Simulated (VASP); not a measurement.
# YB6 with LDA: from relaxation to properties

Wanted: the relaxed cell of YB6 and its properties. The steps: full relaxation (LDA), second relaxation, density, ELF and potential (LDA), band structure (LDA), density of states (LDA), zone-centre phonons (LDA), volume scan with LDA and fit for LDA. The start is a cell from a database of measured crystal structures.

Program: VASP 6.6.1. Level of theory: LDA; plane waves and PAW (Y_sv, B). Results are calculated unless marked as measured.

The database entry behind the starting cell differs from later determinations by our own check (about 0.3 % long, ideal inner coordinate), so it need not match the best structure at ambient conditions.

## 1. Starting point

Before any relaxation, the start is as follows. Symmetry: Pm-3m, No. 221, cubic system. Conventional cell: a = 4.113 Å, b = 4.113 Å, c = 4.113 Å, α = 90.00°, β = 90.00°, γ = 90.00°. Nearest to Y lie 24 B at 3.03 Å. Nearest to B lie 6 B at 1.70 to 2.41 Å and 4 Y at 3.03 Å. Farther neighbours are not listed.

Structure file:

```cif
data_structure
_symmetry_space_group_name_H-M 'Pm-3m'
_symmetry_Int_Tables_number 221
_cell_length_a 4.1130
_cell_length_b 4.1130
_cell_length_c 4.1130
_cell_angle_alpha 90.000
_cell_angle_beta 90.000
_cell_angle_gamma 90.000
_cell_volume 69.58
loop_
_atom_site_label
_atom_site_type_symbol
_atom_site_symmetry_multiplicity
_atom_site_Wyckoff_symbol
_atom_site_fract_x
_atom_site_fract_y
_atom_site_fract_z
_atom_site_occupancy
Y1 Y 1 a 0.00000 0.00000 0.00000 1
B1 B 6 f 0.20700 0.50000 0.50000 1
```

## 2. Full relaxation (LDA)

Properties are meant for the cell that this level of theory prefers, so cell and atoms are relaxed first (ISIF = 3) until forces and stress are small; EDIFFG sets the threshold. LDA, the lowest rung, knows the local density alone.

The input, INCAR:

```
SYSTEM = YB6
PREC = Accurate
ENCUT = 420
EDIFF = 1E-06
NELM = 100
ISMEAR = 0
SIGMA = 0.05
LREAL = .FALSE.
ALGO = Normal
GGA = CA
NBANDS = 21
LASPH = .TRUE.
LORBIT = 11
LWAVE = .FALSE.
LCHARG = .FALSE.
KPAR = 4
IBRION = 2
NSW = 60
ISIF = 3
EDIFFG = -0.01
```

The input, POSCAR:

```
YB6
1.0
    4.1130000000      0.0000000000      0.0000000000
    0.0000000000      4.1130000000      0.0000000000
    0.0000000000      0.0000000000      4.1130000000
Y B
1 6
Direct
    0.0000000000      0.0000000000      0.0000000000
    0.2070000000      0.5000000000      0.5000000000
    0.5000000000      0.2070000000      0.5000000000
    0.7930000000      0.5000000000      0.5000000000
    0.5000000000      0.7930000000      0.5000000000
    0.5000000000      0.5000000000      0.2070000000
    0.5000000000      0.5000000000      0.7930000000
```

The input, KPOINTS:

```
Automatic mesh
0
Gamma
6 6 6
0 0 0
```

PAW data sets: Y_sv and B (LDA family, release 64).

The run is started by

```bash
$ mpirun -np 4 vasp_std
```

Output:

```text
[banner, memory and clock lines left out]
running    4 mpi-ranks, on    1 nodes
 distrk:  each k-point on    1 cores,    4 groups
 distr:  one band on    1 cores,    1 groups

 POSCAR found type information on POSCAR Y B
 POSCAR found :  2 types and       7 ions
 LDA part: xc-table for (Slater(with rela. corr.)+CA(PZ))
 , standard interpolation
 POSCAR, INCAR and KPOINTS ok, starting setup
 FFT: planning ... GRIDC
 FFT: planning ... GRID_SOFT
 FFT: planning ... GRID
 WAVECAR not read
 entering main loop
       N       E                     dE             d eps       ncg     rms          rms(c)
DAV:   1     0.688736869709E+02    0.68874E+02   -0.12522E+04   840   0.109E+03
DAV:   2    -0.597222758179E+02   -0.12860E+03   -0.12472E+03  1105   0.238E+02
DAV:   3    -0.641985657159E+02   -0.44763E+01   -0.44152E+01  1280   0.380E+01
DAV:   4    -0.642745921931E+02   -0.76026E-01   -0.75698E-01  1116   0.435E+00
DAV:   5    -0.642766938639E+02   -0.21017E-02   -0.21012E-02  1254   0.604E-01    0.143E+01
DAV:   6    -0.552342236039E+02    0.90425E+01   -0.15162E+01  1095   0.218E+01    0.124E+01
DAV:   7    -0.543677925326E+02    0.86643E+00   -0.78976E+00  1158   0.126E+01    0.121E+01
DAV:   8    -0.546749065475E+02   -0.30711E+00   -0.30887E+00  1030   0.894E+00    0.235E+00
DAV:   9    -0.543326489369E+02    0.34226E+00   -0.13461E+00   997   0.558E+00    0.311E-01
DAV:  10    -0.543359243640E+02   -0.32754E-02   -0.66793E-02  1067   0.138E+00    0.906E-01
DAV:  11    -0.543354221377E+02    0.50223E-03   -0.32304E-03  1109   0.297E-01    0.327E-01
DAV:  12    -0.543350771685E+02    0.34497E-03   -0.12175E-03  1105   0.181E-01    0.109E-01
DAV:  13    -0.543350660888E+02    0.11080E-04   -0.15121E-04  1070   0.698E-02    0.664E-03
DAV:  14    -0.543350668930E+02   -0.80421E-06   -0.78071E-06  1085   0.151E-02
   1 F= -.54335067E+02 E0= -.54334355E+02  d E =-.543351E+02
 curvature:   0.00 expect dE= 0.000E+00 dE for cont linesearch  0.000E+00
 trial: gam= 0.00000 g(F)=  0.115E+01 g(S)=  0.149E+00 ort = 0.000E+00 (trialstep = 0.100E+01)
 search vector abs. value=  0.130E+01
 bond charge predicted
       N       E                     dE             d eps       ncg     rms          rms(c)
DAV:   1    -0.545848328816E+02   -0.24977E+00   -0.95824E+01   930   0.560E+01    0.630E+00
DAV:   2    -0.538755509232E+02    0.70928E+00   -0.32524E+00   966   0.115E+01    0.277E+00
DAV:   3    -0.536728163384E+02    0.20273E+00   -0.99118E-01  1061   0.560E+00    0.195E+00
DAV:   4    -0.536833201349E+02   -0.10504E-01   -0.91754E-02  1100   0.166E+00    0.147E+00
DAV:   5    -0.536884927321E+02   -0.51726E-02   -0.13283E-02  1369   0.391E-01    0.208E-01
DAV:   6    -0.536881629381E+02    0.32979E-03   -0.12583E-03  1059   0.194E-01    0.883E-02
DAV:   7    -0.536882733046E+02   -0.11037E-03   -0.14605E-04  1134   0.862E-02    0.345E-02
DAV:   8    -0.536882699943E+02    0.33103E-05   -0.37325E-05  1054   0.318E-02    0.907E-03
DAV:   9    -0.536882701654E+02   -0.17110E-06   -0.21168E-06   900   0.983E-03
   2 F= -.53688270E+02 E0= -.53687610E+02  d E =0.646797E+00
[...]
3 F= -.54575061E+02 E0= -.54574428E+02  d E =-.239994E+00
[...]
4 F= -.54601600E+02 E0= -.54600970E+02  d E =-.265395E-01
[...]
5 F= -.54612972E+02 E0= -.54612341E+02  d E =-.379110E-01
[...]
6 F= -.54612609E+02 E0= -.54611980E+02  d E =0.363052E-03
 trial-energy change:    0.000363  1 .order    0.000361   -0.000763    0.001485
 step:   0.2759(harm=  0.2759)  dis= 0.00075  next Energy=   -54.613101 (dE=-0.130E-03)
 bond charge predicted
       N       E                     dE             d eps       ncg     rms          rms(c)
DAV:   1    -0.546132861079E+02   -0.67736E-03   -0.22135E-02   880   0.827E-01    0.869E-02
DAV:   2    -0.546131360879E+02    0.15002E-03   -0.68490E-04   976   0.161E-01    0.370E-02
DAV:   3    -0.546130990392E+02    0.37049E-04   -0.17465E-04   952   0.722E-02    0.196E-02
DAV:   4    -0.546131002484E+02   -0.12092E-05   -0.14080E-05  1095   0.213E-02    0.151E-02
DAV:   5    -0.546131008810E+02   -0.63258E-06   -0.17377E-06   892   0.480E-03
   7 F= -.54613101E+02 E0= -.54612472E+02  d E =-.129209E-03
 curvature:  -0.14 expect dE=-0.386E-07 dE for cont linesearch -0.170E-07
 trial: gam=-0.00782 g(F)=  0.539E-07 g(S)=  0.213E-06 ort = 0.107E-04 (trialstep = 0.705E+00)
 search vector abs. value=  0.159E-06
 reached required accuracy - stopping structural energy minimisation
```

Wall time 23 s (4 MPI ranks of Intel Xeon 6975P-C (Granite Rapids), shared host); peak memory 0.61 GiB.

Lines that name or quote the potential files are left out of all logs, and their timing lines are given in words.

OUTCAR, selected parts (step 2):

```text
ion  position               nearest neighbor table
   1  0.000  0.000  0.000-   2 3.03   3 3.03   4 3.03   5 3.03   6 3.03   7 3.03   2 3.03   3 3.03
                             4 3.03   5 3.03   2 3.03   4 3.03   6 3.03   7 3.03   2 3.03   4 3.03
   2  0.207  0.500  0.500-   4 1.70   3 1.70   5 1.70   6 1.70   7 1.70   1 3.03   1 3.03   1 3.03
                             1 3.03
   3  0.500  0.207  0.500-   5 1.70   4 1.70   2 1.70   6 1.70   7 1.70   1 3.03   1 3.03   1 3.03
                             1 3.03
   4  0.793  0.500  0.500-   2 1.70   3 1.70   5 1.70   6 1.70   7 1.70   1 3.03   1 3.03   1 3.03
                             1 3.03
   5  0.500  0.793  0.500-   3 1.70   2 1.70   4 1.70   6 1.70   7 1.70   1 3.03   1 3.03   1 3.03
                             1 3.03
   6  0.500  0.500  0.207-   7 1.70   3 1.70   4 1.70   5 1.70   2 1.70   1 3.03   1 3.03   1 3.03
                             1 3.03
   7  0.500  0.500  0.793-   6 1.70   3 1.70   4 1.70   5 1.70   2 1.70   1 3.03   1 3.03   1 3.03
                             1 3.03

  LATTYP: Found a simple cubic cell.
 ALAT       =     4.1130000000

 Subroutine GETGRP returns: Found 48 space group operations
 (whereof 48 operations were pure point group operations)

The static configuration has the point symmetry O_h .

 Found     20 irreducible k-points:

   k-points           NKPTS =     20   k-points in BZ     NKDIM =     20   number of bands    NBANDS=     21

   dimension x,y,z NGX =    28 NGY =   28 NGZ =   28
   dimension x,y,z NGXF=    56 NGYF=   56 NGZF=   56

   ENCUT  =  420.0 eV  30.87 Ry    5.56 a.u.   6.87  6.87  6.87*2*pi/ulx,y,z

   NELECT =      29.0000    total number of electrons

 k-points in reciprocal lattice and weights: Automatic mesh
   0.00000000  0.00000000  0.00000000       0.005
   0.16666667  0.00000000  0.00000000       0.028
   0.33333333  0.00000000  0.00000000       0.028
   0.50000000  0.00000000  0.00000000       0.014
   0.16666667  0.16666667  0.00000000       0.056
   0.33333333  0.16666667  0.00000000       0.111
   0.50000000  0.16666667  0.00000000       0.056
   0.33333333  0.33333333  0.00000000       0.056
   0.50000000  0.33333333  0.00000000       0.056
[...]
0.50000000  0.50000000  0.33333333       0.028
   0.50000000  0.50000000  0.50000000       0.005

 average (electrostatic) potential at core
       1 -35.1887       2 -31.0070       3 -31.0070       4 -31.0070       5 -31.0070
       6 -31.0070       7 -31.0070

 E-fermi :   6.8346

 k-point     1 :       0.0000    0.0000    0.0000
  band No.  band energies     occupation
    ...
     10      -0.2440      2.00000
     11      -0.2440      2.00000
     12       4.7621      2.00000
     13       4.7621      2.00000
     14       4.7621      2.00000
     15       7.8492      0.00000
     16       7.8492      0.00000
     17       7.9268      0.00000
     18       7.9268      0.00000
     19       7.9268      0.00000
    ...

 k-point     2 :       0.1667    0.0000    0.0000
  band No.  band energies     occupation
    ...
     11       0.9760      2.00000
     12       4.0818      2.00000
     13       4.0818      2.00000
     14       4.8979      2.00000
     15       6.0417      2.00000
     16       8.1076      0.00000
     17       8.6906      0.00000
     18       8.6906      0.00000
     19       9.5216      0.00000
     20       9.6654      0.00000
    ...

 k-point     3 :       0.3333    0.0000    0.0000
  band No.  band energies     occupation
    ...
     11       2.6165      2.00000
     12       3.1870      2.00000
     13       3.1870      2.00000
     14       4.6510      2.00000
     15       5.2283      2.00000
     16       8.3255      0.00000
     17       8.3255      0.00000
     18       8.7323      0.00000
     19       8.7425      0.00000
     20      10.0255      0.00000
    ...

  Total        0.0032066      0.0032066      0.0032066      0.0000000     -0.0000000      0.0000000
  in kB        0.0777383      0.0777383      0.0777383      0.0000000     -0.0000000      0.0000000
  external PRESSURE =       0.0777383 kB  Pullay stress =       0.0000000 kB

  energy-cutoff  :      420.00
  volume of cell :       66.09
      direct lattice vectors                 reciprocal lattice vectors
     4.043031323  0.000000000 -0.000000000     0.247339167  0.000000000  0.000000000
    -0.000000000  4.043031323  0.000000000    -0.000000000  0.247339167 -0.000000000
    -0.000000000  0.000000000  4.043031323     0.000000000 -0.000000000  0.247339167

 POSITION                                       TOTAL-FORCE (eV/Angst)
 -----------------------------------------------------------------------------------
      0.00000      0.00000      0.00000         0.000000     -0.000000      0.000000
      0.80468      2.02152      2.02152         0.000432      0.000000     -0.000000
      2.02152      0.80468      2.02152         0.000000      0.000432      0.000000
      3.23835      2.02152      2.02152        -0.000432     -0.000000      0.000000
      2.02152      3.23835      2.02152         0.000000     -0.000432     -0.000000
      2.02152      2.02152      0.80468         0.000000      0.000000      0.000432
      2.02152      2.02152      3.23835         0.000000     -0.000000     -0.000432
 -----------------------------------------------------------------------------------
    total drift:                                0.000000     -0.000000      0.000000

  FREE ENERGIE OF THE ION-ELECTRON SYSTEM (eV)
  ---------------------------------------------------
  free  energy   TOTEN  =       -54.6131008810 eV

  energy  without entropy=      -54.6118422158  energy(sigma->0) =      -54.61247155

 reached required accuracy - stopping structural energy minimisation

 total charge
# of ion       s       p       d       f       tot
--------------------------------------------------
    1        2.107   6.205   0.943   0.061   9.316
    2        0.707   1.448   0.000   0.000   2.155
    3        0.707   1.448   0.000   0.000   2.155
    4        0.707   1.448   0.000   0.000   2.155
    5        0.707   1.448   0.000   0.000   2.155
    6        0.707   1.448   0.000   0.000   2.155
    7        0.707   1.448   0.000   0.000   2.155
--------------------------------------------------
tot          6.349  14.894   0.943   0.061  22.247

[... 3 further parts left out ...]
```

CONTCAR:

```
YB6
   1.00000000000000
     4.0430313234987301    0.0000000000000000   -0.0000000000000000
    -0.0000000000000000    4.0430313234987301    0.0000000000000000
    -0.0000000000000000    0.0000000000000000    4.0430313234987301
  Y               B
     1     6
Direct
     0.0000000000000000    0.0000000000000000    0.0000000000000000
     0.1990281891628456    0.5000000000000000    0.5000000000000000
     0.5000000000000000    0.1990281891628456    0.5000000000000000
     0.8009718108371543    0.5000000000000000    0.5000000000000000
     0.5000000000000000    0.8009718108371543    0.5000000000000000
     0.5000000000000000    0.5000000000000000    0.1990281891628456
     0.5000000000000000    0.5000000000000000    0.8009718108371543
```

This run has no spin polarisation. Its electron count is odd, so without a moment it is a metal by construction. The run keeps the 48 symmetry operations of its start, so it cannot find a distortion of lower symmetry.

Step by step:

| step | energy less that of the first step (eV) | largest force (eV/Å) | pressure (GPa) | volume (Å³) |
| --- | --- | --- | --- | --- |
| 1 | 0.0000 | 1.9912 | -6.19 | 69.58 |
| 2 | 0.6468 | 5.1539 | 1.61 | 65.78 |
| 3 | -0.2400 | 0.2246 | -5.58 | 68.16 |
| 4 | -0.2665 | 0.0410 | 3.32 | 64.96 |
| 5 | -0.2779 | 0.0569 | 0.02 | 66.07 |
| 6 | -0.2775 | 0.1109 | -0.03 | 66.13 |
| 7 | -0.2780 | 0.0004 | 0.01 | 66.09 |

| conventional cell, symmetrised | before | after | change |
| --- | --- | --- | --- |
| a (Å) | 4.113 | 4.043 | -1.7 % |
| b (Å) | 4.113 | 4.043 | -1.7 % |
| c (Å) | 4.113 | 4.043 | -1.7 % |
| volume (Å³/atom) | 9.94 | 9.44 | -5.0 % |

The atoms that moved most (Å, as changes of fractional coordinates times the final cell):

| atom | dx | dy | dz | length |
| --- | --- | --- | --- | --- |
| B2 | -0.032 | 0.000 | 0.000 | 0.032 |
| B3 | 0.000 | -0.032 | 0.000 | 0.032 |
| B6 | 0.000 | 0.000 | -0.032 | 0.032 |
| B4 | 0.032 | 0.000 | 0.000 | 0.032 |
| B7 | 0.000 | 0.000 | 0.032 | 0.032 |
| B5 | 0.000 | 0.032 | 0.000 | 0.032 |

Final coordinates:

```xyz
7
Lattice="4.0430 0.0000 0.0000 0.0000 4.0430 0.0000 0.0000 0.0000 4.0430" Properties=species:S:1:pos:R:3 pbc="T T T"
Y     0.0000    0.0000    0.0000
B     0.8047    2.0215    2.0215
B     2.0215    0.8047    2.0215
B     3.2384    2.0215    2.0215
B     2.0215    3.2384    2.0215
B     2.0215    2.0215    0.8047
B     2.0215    2.0215    3.2384
```

This step gave:

```yaml
electrons: 29
bands: 21
irreducible_k_points: 20
symmetry_operations: 48
free_energy_toten: -54.6131 eV
energy_at_zero_smearing: -54.6125 eV
fermi_energy: 6.835 eV
pressure: 0.007774 GPa
metallic: yes
scf_cycles_over_all_ionic_steps: 61
```

It ends with forces under 0.001 eV/Å and a pressure of 0.01 GPa. The volume lies -5.0 % from that of the database's start, which holds the thermal and zero-point expansion of its experiment. LDA is known to overbind.

(Continued in part 2 of 6.)

[Lines on the potential files, build, host, timing and source positions are cut from VASP's logs without a mark.]

[Logs are printed without paths, hosts, clocks, repeated set-up lines and the standing remarks that a program may print on its own settings, such as how far it seeks lower states.]

[Hosts, paths, dates, database ids (printed as entryN), source tags and the programs' standing remarks are cut or masked in the printed files.]

[A measured line is paired with the nearest computed mode of its activity, which favours agreement.]

[In band tables of VASP the shares of atoms and orbitals are scaled to a sum of 1 inside the atoms' spheres.]
